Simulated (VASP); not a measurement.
The system is TiPd.

```xyz
2
Lattice="2.8147 0.0000 0.0000 0.0000 2.8147 0.0000 0.0000 0.0000 3.8658" Properties=species:S:1:pos:R:3 pbc="T T T"
Pd    1.4074    1.4074    1.9329
Ti    0.0000    0.0000    0.0000
```

The cell comes from a database or a generator and needn't be the stable form of this composition.

```yaml
Program: VASP 6.6.1
Task: relaxation of cell and atoms
Functional: BLYP
Potentials_or_basis: VASP PAW PBE potentials, release 64 (Pd, Ti_sv)
Cutoff: 600 eV
k_mesh: 9 × 9 × 7
Occupations: fermi-dirac, width 0.05 eV
Spin: no spin polarisation
```

At the start: pressure 10.1 GPa; volume 15.31 Å³/atom.

Problem. Where does the relaxation end?

Solution. Over 6 steps the energy falls by 31.3 meV/atom and the volume is 16.33 Å³/atom (+6.6 %); space group P4/mmm (No. 123, to 0.05 Å).

Step by step:
```tsv
step	energy change (eV)	largest force (eV/Å)	pressure (GPa)	volume (Å³)
1	0.0000	0.0000	10.12	30.63
2	0.0085	0.0000	-8.40	35.12
3	-0.0605	0.0000	-0.18	32.68
4	-0.0605	0.0000	-0.01	32.64
5	-0.0619	0.0000	0.03	32.65
6	-0.0625	0.0000	0.07	32.66
```

Final structure:
```
Pd Ti
1.0
     2.89393    0.00000    0.00000
     0.00000    2.89393    0.00000
     0.00000    0.00000    3.89991
Pd Ti
1 1
Direct
  0.50000 0.50000 0.50000
  0.00000 0.00000 0.00000
```

Caveat: the PAW data sets were made with another functional, which shifts forces and pressure a little.

Timing: the BLYP cell relaxation behind this (2 atoms in its input) took 77 s of wall time on one MPI rank of Intel Xeon 6975P-C (Granite Rapids). The command was `mpirun -np 1 vasp_std > vasp.out`. The host was shared with other jobs.
